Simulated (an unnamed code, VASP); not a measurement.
# Cross-check of TiCo between VASP and the unnamed code

Aim: how closely do two programs agree when they are given the same cell, functional and k mesh? The cell is taken from a series of runs on this material, whose earlier steps may have relaxed, scaled, displaced or heated it; both programs get it as it stands.

Method: plane waves, with VASP 6.6.1 beside it; PBE, in the unnamed code.

## Step 1: The structure

The structure is cubic, space group Pm-3m (No. 221). Conventional cell: a = 2.985 Å, b = 2.985 Å, c = 2.985 Å, α = 90.00°, β = 90.00°, γ = 90.00°. Nearest to Ti lie 8 Co at 2.59 Å. Nearest to Co lie 8 Ti at 2.59 Å. Farther neighbours are not listed.

Structure file:

```cif
data_structure
_symmetry_space_group_name_H-M 'P 1'
_symmetry_Int_Tables_number 1
_cell_length_a 2.9855
_cell_length_b 2.9855
_cell_length_c 2.9855
_cell_angle_alpha 90.000
_cell_angle_beta 90.000
_cell_angle_gamma 90.000
_cell_volume 26.61
loop_
_atom_site_label
_atom_site_type_symbol
_atom_site_fract_x
_atom_site_fract_y
_atom_site_fract_z
_atom_site_occupancy
Ti1 Ti 0.00000 0.00000 0.00000 1
Co2 Co 0.50000 0.50000 0.50000 1
```

## Step 2: unnamed code: zone-centre phonons, PBE

The unnamed code runs on its default PAW (the set named soft_2) files.

Second derivatives magnify differences that forces hide, and they need a tight electronic threshold.

Contents of input.yaml:

```yaml
crystal:
  lattice:
    - [2.9854662065, 0.0, 0.0]
    - [0.0, 2.9854662065, 0.0]
    - [0.0, 0.0, 2.9854662065]
  atoms:
    - { symbol: Ti, position: [0.0, 0.0, 0.0] }
    - { symbol: Co, position: [0.5, 0.5, 0.5], spin: 1.07 }
kpoints:
  mp_grid: { grid: [16, 16, 16] }
hamiltonian:
  xc: pbe
scf:
  occupations: { method: gaussian, width: 0.15 }
  lower_state_search: "off"
output:
  eigenvalues: true
  populations: true
magnetization:
  spin_polarized: true
phonons:
  method: dfpt
  qmesh: [4, 4, 4]
  temperatures: { t_max: 1000, t_step: 50 }
  qpath:
    path:
      - [[0.0, 0.0, 0.0], [0.0, 0.5, 0.0], [0.5, 0.5, 0.0], [0.0, 0.0, 0.0], [0.5, 0.5, 0.5], [0.0, 0.5, 0.0]]
      - [[0.5, 0.5, 0.5], [0.5, 0.5, 0.0]]
    npoints: 10
```

On the command line:

```bash
dft run input.yaml --threads 8 --pin off --max-ram 16384MiB --backend cpu --events-out ev --progress --plain --runs-dir out
```

Numbers of over 12 decimals in the logs are rounded to 6 here.

Log:

```text
Engine: dft, aarch64-unknown-linux-gnu
Pseudopotentials: kind: paw
Pseudopotential: Ti, paw, valence charge 12, recommended cutoff 420 eV (normal), Ti.paw
Pseudopotential: Co, paw, valence charge 17, recommended cutoff 420 eV (normal), Co.paw
Functional definition: PBE
  parameter kappa = 0.804
  parameter beta = 0.066725
  exchange = pbe_x(kappa = kappa, mu = beta*pi^2/3)
  correlation = pbe_c(beta = beta)
Crystal: 2 atoms, lattice volume = 26.609 Å³
Basis set: ecut = 420 eV, 485 PW (Γ), exchange–correlation on 40×40×40 points (8 copies of the dense FFT grid, shifted against one another)
Bands: 20, of which v1, the nominal top of the filled ones, is band 15 counted from 1 (14 counted from 0)
Symmetry: 48 space group operations
k-points: 165 of 4096
Non-local potential: Ti, projectors of the file, l = 0: 3, l = 1: 2, l = 2: 3, l = 3: 1
Non-local potential: Co, projectors of the file, l = 0: 3, l = 1: 2, l = 2: 3, l = 3: 1
PAW form: soft (Blöchl's): semilocal exchange-correlation on the pseudo side does not see the compensation charge
PAW one-centre angular grid: Ti, 590 points (default); XC on 64 Gauss nodes
PAW one-centre angular grid: Co, 590 points (default); XC on 64 Gauss nodes
Initial density: superposition of atomic densities (chi_scale 0.1, normalization cell)
Starting moments: Σ|m| = 1.07 μB on 1 of 2 sites
Initial wavefunctions: pseudopotential atomic-orbital guess
Functional: x = pbe(κ = 0.804, μ = 0.219515), c = pbe(β = 0.066725)
SCF iter   1: F=—  HF=-7627.780348 eV  |F-HF|=—  |Δ(HF+E_count)|=         —  Δρ=1.43e-1 (↑6.49e-2 ↓1.43e-1)  dr2=1.21e1  dr2_m=6.73e-1  M=0.318 μB ∫|m|=0.455 μB  β_m=0.30  ethr=3.10e-3  ⟨swp⟩=4.0  Hψ=24164  notcnv=0
preconditioner: auto → none  [metal: Δε(μ)=0.003 eV  Ē_g=5.736 eV  σ=0.150 eV  W_gap=0.01  n_scr=6 (ndim 8)  ℏωp=26.0 eV  f_vac=0.000  D(μ)=1.72/eV (n_scr^D=18)  sad-step TF]
SCF iter   2: F=—  HF=-7627.410688 eV  |F-HF|=—  |Δ(HF+E_count)|=   3.70e-1  Δρ=1.39e-1 (↑1.16e-1 ↓1.39e-1)  dr2=1.10e1  dr2_m=5.69e-2  M=0.813 μB ∫|m|=0.987 μB  β_m=1.00  ethr=3.10e-3  ⟨swp⟩=2.6  Hψ=15967  notcnv=0  defer=198
SCF iter   3: F=—  HF=-7626.638540 eV  |F-HF|=—  |Δ(HF+E_count)|=   7.72e-1  Δρ=2.90e-2 (↑1.52e-2 ↓2.90e-2)  dr2=4.63e-1  dr2_m=5.55e-2  M=0.622 μB ∫|m|=0.815 μB  β_m=0.30  ethr=3.10e-3  ⟨swp⟩=2.1  Hψ=15375  notcnv=0  defer=65
SCF iter   4: F=—  HF=-7626.615722 eV  |F-HF|=—  |Δ(HF+E_count)|=   2.28e-2  Δρ=1.80e-2 (↑1.55e-2 ↓1.80e-2)  dr2=2.16e-1  dr2_m=1.29e-3  M=0.756 μB ∫|m|=0.931 μB  β_m=1.00  ethr=1.60e-3  ⟨swp⟩=2.0  Hψ=10337  notcnv=0  defer=72
SCF iter   5: F=—  HF=-7626.645903 eV  |F-HF|=—  |Δ(HF+E_count)|=   3.02e-2  Δρ=2.72e-2 (↑1.29e-2 ↓2.72e-2)  dr2=4.30e-1  dr2_m=2.07e-2  M=0.660 μB ∫|m|=0.835 μB  β_m=0.30  ethr=7.44e-4  ⟨swp⟩=2.2  Hψ=11333  notcnv=0  defer=72
SCF iter   6: F=—  HF=-7626.621708 eV  |F-HF|=—  |Δ(HF+E_count)|=   2.42e-2  Δρ=8.77e-3 (↑3.94e-3 ↓8.77e-3)  dr2=4.15e-2  dr2_m=2.47e-3  M=0.762 μB ∫|m|=0.928 μB  β_m=1.00  ethr=7.44e-4  ⟨swp⟩=2.1  Hψ=9615  notcnv=0  defer=78
SCF iter   7: F=—  HF=-7626.622267 eV  |F-HF|=—  |Δ(HF+E_count)|=   5.59e-4  Δρ=9.12e-4 (↑5.57e-4 ↓9.12e-4)  dr2=1.45e-4  dr2_m=7.12e-5  M=0.768 μB ∫|m|=0.932 μB  β_m=1.00  ethr=1.43e-4  ⟨swp⟩=1.0  Hψ=6878  notcnv=0  defer=78
SCF iter   8: F=—  HF=-7626.625512 eV  |F-HF|=—  |Δ(HF+E_count)|=   3.25e-3  Δρ=1.80e-3 (↑1.80e-3 ↓6.04e-4)  dr2=4.08e-4  dr2_m=3.26e-4  M=0.781 μB ∫|m|=0.944 μB  β_m=1.00  ethr=4.99e-7  ⟨swp⟩=2.0  Hψ=11535  notcnv=0  defer=78
SCF iter   9: F=—  HF=-7626.627403 eV  |F-HF|=—  |Δ(HF+E_count)|=   1.89e-3  Δρ=1.88e-3 (↑1.45e-3 ↓1.88e-3)  dr2=6.08e-5  dr2_m=6.69e-4  M=0.797 μB ∫|m|=0.960 μB  β_m=1.00  ethr=4.99e-7  ⟨swp⟩=2.0  Hψ=8058  notcnv=0  defer=78
SCF iter  10: F=—  HF=-7626.628659 eV  |F-HF|=—  |Δ(HF+E_count)|=   1.26e-3  Δρ=1.44e-3 (↑1.44e-3 ↓1.06e-3)  dr2=3.90e-5  dr2_m=3.76e-4  M=0.809 μB ∫|m|=0.974 μB  β_m=1.00  ethr=2.10e-7  ⟨swp⟩=2.0  Hψ=8802  notcnv=0  defer=78
[...]
Mixer restart at iter 11: flushing history
spin-set hold released at iteration 11 (site moments contracting): the magnetisation degrees of freedom join the quasi-Newton model from the next iteration; the mixer history was flushed
SCF iter  12: F=—  HF=-7626.633599 eV  |F-HF|=—  |Δ(HF+E_count)|=   3.70e-3  Δρ=1.15e-2 (↑4.15e-3 ↓1.15e-2)  dr2=5.49e-2  dr2_m=3.80e-3  M=0.844 μB ∫|m|=1.019 μB  β_m=0.11  ethr=1.34e-7  ⟨swp⟩=3.0  Hψ=13572  notcnv=0  defer=77  recentre
SCF iter  13: F=—  HF=-7626.630478 eV  |F-HF|=—  |Δ(HF+E_count)|=   3.12e-3  Δρ=2.79e-3 (↑2.79e-3 ↓1.16e-3)  dr2=3.65e-3  dr2_m=1.93e-4  M=0.817 μB ∫|m|=0.985 μB  β_m=0.02  ethr=1.34e-7  ⟨swp⟩=2.9  Hψ=13813  notcnv=0  defer=75
[...]
SCF iter   1: F=—  HF=-7626.633423 eV  |F-HF|=—  |Δ(HF+E_count)|=         —  Δρ=7.18e-7 (↑5.39e-7 ↓7.18e-7)  dr2=3.74e-10  dr2_m=2.43e-12  M=0.870 μB ∫|m|=1.095 μB  β_m=0.30  ethr=5.18e-9  ⟨swp⟩=3.9  Hψ=47633  notcnv=0
preconditioner: auto → none  [metal: Δε(μ)=0.002 eV  Ē_g=4.724 eV  σ=0.150 eV  W_gap=0.01  n_scr=6 (ndim 8)  ℏωp=26.0 eV  f_vac=0.000  D(μ)=1.57/eV (n_scr^D=18)]
[...]
DFPT response loops at q = (0, 0, -0.5) (fractional): mixed as the last ones told, above
NSCF: frozen V_eff on 4608 k-points
DFPT response loops at q = (0, 0.25, 0.25) (fractional): mixed as the last ones told, above
NSCF: frozen V_eff on 2592 k-points
DFPT response loops at q = (0, 0.25, -0.5) (fractional): mixed as the last ones told, above
NSCF: frozen V_eff on 1458 k-points
DFPT response loops at q = (0, -0.5, -0.5) (fractional): mixed as the last ones told, above
NSCF: frozen V_eff on 4352 k-points
DFPT response loops at q = (0.25, 0.25, 0.25) (fractional): mixed as the last ones told, above
NSCF: frozen V_eff on 4608 k-points
DFPT response loops at q = (0.25, 0.25, -0.5) (fractional): mixed as the last ones told, above
NSCF: frozen V_eff on 2592 k-points
DFPT response loops at q = (0.25, -0.5, -0.5) (fractional): mixed as the last ones told, above
NSCF: frozen V_eff on 810 k-points
DFPT response loops at q = (-0.5, -0.5, -0.5) (fractional): mixed as the last ones told, above
SCF converged after 25 iterations
Magnetization: 0.8700 μB (14.9350 up, 14.0650 down)
Absolute magnetization: 1.0998 μB (∫|ρ↑−ρ↓|, with the PAW one-centre terms)
Spin contamination: 0.0754 ħ² per cell (⟨S²⟩ above its minimum at these occupations)
Per-site moments (μB) at R_I (Å): [(-0.035251, 1.066514), (0.976390, 1.066514)]
Free energy (F): -7626.633423 eV
Harris-Foulkes:  -7626.633423 eV  (|F-HF|=2.73e-12)
Internal energy: -7626.615816 eV  (E = F + TS)
E sigma→0 (E₀):  -7626.624620 eV
Entropy (-TS):   -0.017607 eV (-8.803 meV/atom)
Fermi energy:    16.657274 eV
--- Per-component energies (eV) ---
  E_band       = -404.699212
  E_kinetic    = 729.207034
  E_local      = -3881.871810  (includes V_loc(G=0)·N_el)
  E_nonlocal   = 459.817149
  E_hartree    = 1638.510161
  E_xc         = -257.694170
  E_vxc        = -328.749182  (∫ρ·V_xc dr)
  E_paw        = -2562.724785  (= ΣΔE_a)
  E_vpaw       = -660.122792  (= ΣTr[D̂ρ^β])
  E_aug_tail   = 0.000175  (compensation charges beyond the density's cutoff)
  E_ewald      = -3751.859569
  E_smearing   = -0.017607  (= −TS)
  E_closure    = -0.000000  (closes the sum)
  Σ components = -7626.633423   (vs F -7626.633423, Δ=0.00e0)
--- Band table (eV; the first three rows and the last of 330) ---
  k-point 0 ↑: bands = [... 11 lower, 14.7770, 14.7770, 14.7770, 17.1489, 17.1489, 19.3518, 19.3518, 19.3518, ... 1 higher]
  k-point 1 ↑: bands = [... 11 lower, 14.7710, 14.7710, 14.7893, 17.1155, 17.1628, 19.2442, 19.2442, 19.3365, ... 1 higher]
  k-point 2 ↑: bands = [... 11 lower, 14.7545, 14.7545, 14.8249, 17.0173, 17.1956, 18.9612, 18.9612, 19.2922, ... 1 higher]
  k-point 164 ↓: bands = [... 11 lower, 14.5483, 14.5483, 14.5483, 16.7374, 16.7374, 19.8084, 19.8084, 23.7952, ... 1 higher]
--- Phonons (Γ-DFPT): 2 representative perturbations + reference (Σ response iterations 6) ---
  ASR residual: 6.516e-5 → 0.000e0 eV/Å²; symmetrization residual: 6.529e-8 eV/Å²
  ASR residual per site (eV/Å²): 2.35e-5 6.52e-5
  Γ frequencies (cm⁻¹): 0.00 0.00 0.00 227.46 227.46 227.46
--- Phonons (arbitrary-q DFPT): 10 irreducible q on the 4×4×4 mesh ---
  q = [0.0000, 0.0000, 0.0000] (star 1, of the zone-centre solve; hermiticity 2.60e-8, symmetrization 5.98e-12): -0.00 -0.00 0.00 227.46 227.46 227.46
  q = [0.0000, 0.0000, 0.2500] (star 6, 4 solved perturbations in 4032 linear systems a pass and spin channel, the states on 1296 of 4096 k-point pairs; hermiticity 6.33e-7, symmetrization 4.70e-13): 86.65 86.65 141.35 213.20 213.20 254.64
  q = [0.0000, 0.0000, -0.5000] (star 3, 4 solved perturbations in 2268 linear systems a pass and spin channel, the states on 729 of 4096 k-point pairs; hermiticity 1.89e-11, symmetrization 2.58e-12): 161.31 161.31 167.46 167.46 184.23 329.43
  q = [0.0000, 0.2500, 0.2500] (star 12, 4 solved perturbations in 7056 linear systems a pass and spin channel, the states on 2304 of 4096 k-point pairs; hermiticity 9.53e-7, symmetrization 3.08e-13): 106.90 116.04 165.19 199.22 239.91 243.34
  q = [0.0000, 0.2500, -0.5000] (star 12, 6 solved perturbations on 1296 of 4096 k-point pairs; hermiticity 2.40e-7, symmetrization 1.23e-12): 148.38 153.08 162.52 165.87 233.74 303.85
  q = [0.0000, -0.5000, -0.5000] (star 3, 4 solved perturbations in 2268 linear systems a pass and spin channel, the states on 729 of 4096 k-point pairs; hermiticity 1.68e-7, symmetrization 5.62e-13): 145.59 145.59 159.88 165.38 279.20 279.20
  q = [0.2500, 0.2500, 0.2500] (star 8, 2 solved perturbations on 2176 of 4096 k-point pairs; hermiticity 3.52e-7, symmetrization 1.01e-12): 134.84 134.84 161.94 235.56 235.56 237.58
  q = [0.2500, 0.2500, -0.5000] (star 12, 4 solved perturbations in 7056 linear systems a pass and spin channel, the states on 2304 of 4096 k-point pairs; hermiticity 6.46e-7, symmetrization 7.82e-13): 143.72 155.86 169.97 214.17 229.80 287.59
  q = [0.2500, -0.5000, -0.5000] (star 6, 4 solved perturbations in 4032 linear systems a pass and spin channel, the states on 1296 of 4096 k-point pairs; hermiticity 2.66e-7, symmetrization 1.65e-12): 162.70 162.70 169.00 211.83 275.40 275.40
  q = [-0.5000, -0.5000, -0.5000] (star 1, 2 solved perturbations on 405 of 4096 k-point pairs; hermiticity 2.82e-13, symmetrization 1.78e-12): 178.26 178.26 178.26 270.78 270.78 270.78
  sum rule: each row above includes the acoustic sum rule's correction from the zone centre's row sums; it moved no ω² by more than (0.55 cm⁻¹)²
  mesh force constants: q→R imaginary residual 1.38e-18; ASR residual 6.516e-5 → 0.000e0 eV/Å²; symmetrization residual 6.217e-15 eV/Å²
  interpolated dispersion: 62 rows × 6 modes
  density of states and harmonic sums: on the 24×24×24 q-mesh, interpolated from the force constants of a 4×4×4 supercell (no non-analytic term)
  largest difference from the sums on the solved wave vectors: F 1.28e-2 eV, S 1.68e-5 and C_V 4.20e-6 eV/K
  zero-point energy: 0.070747 eV/cell   skipped modes (ω ≤ 0): 3   left out of the sums: 3.62e-5 of the cell's modes: C_V's classical limit lies that fraction below 3 k_B per atom; for a crystal, a wire or a layer, F and S can be off by more, and a phonons.interpolated_qmesh denser along its periods is the remedy for the sampling
--- Löwdin populations: 2 sites ---
  site symbol       q [e]    m [muB]
     0     Ti     11.8304    -0.0499
     1     Co     16.8091     0.9620
  spilling = 0.012429 (of n_electrons = 29.000000)
```

Wall time 8.6 min (8 threads of Arm Neoverse V1, shared host); peak memory 6.3 GiB.

(Continued in part 2 of 2.)

[Lines on the potential files, build, host, timing and source positions are cut from VASP's logs without a mark.]

[Logs are printed without paths, hosts, clocks, repeated set-up lines and the standing remarks that a program may print on its own settings, such as how far it seeks lower states.]

[Hosts, paths, dates, database ids (printed as entryN), source tags and the programs' standing remarks are cut or masked in the printed files.]

[VASP runs that did not converge can be left out without a line of their own.]
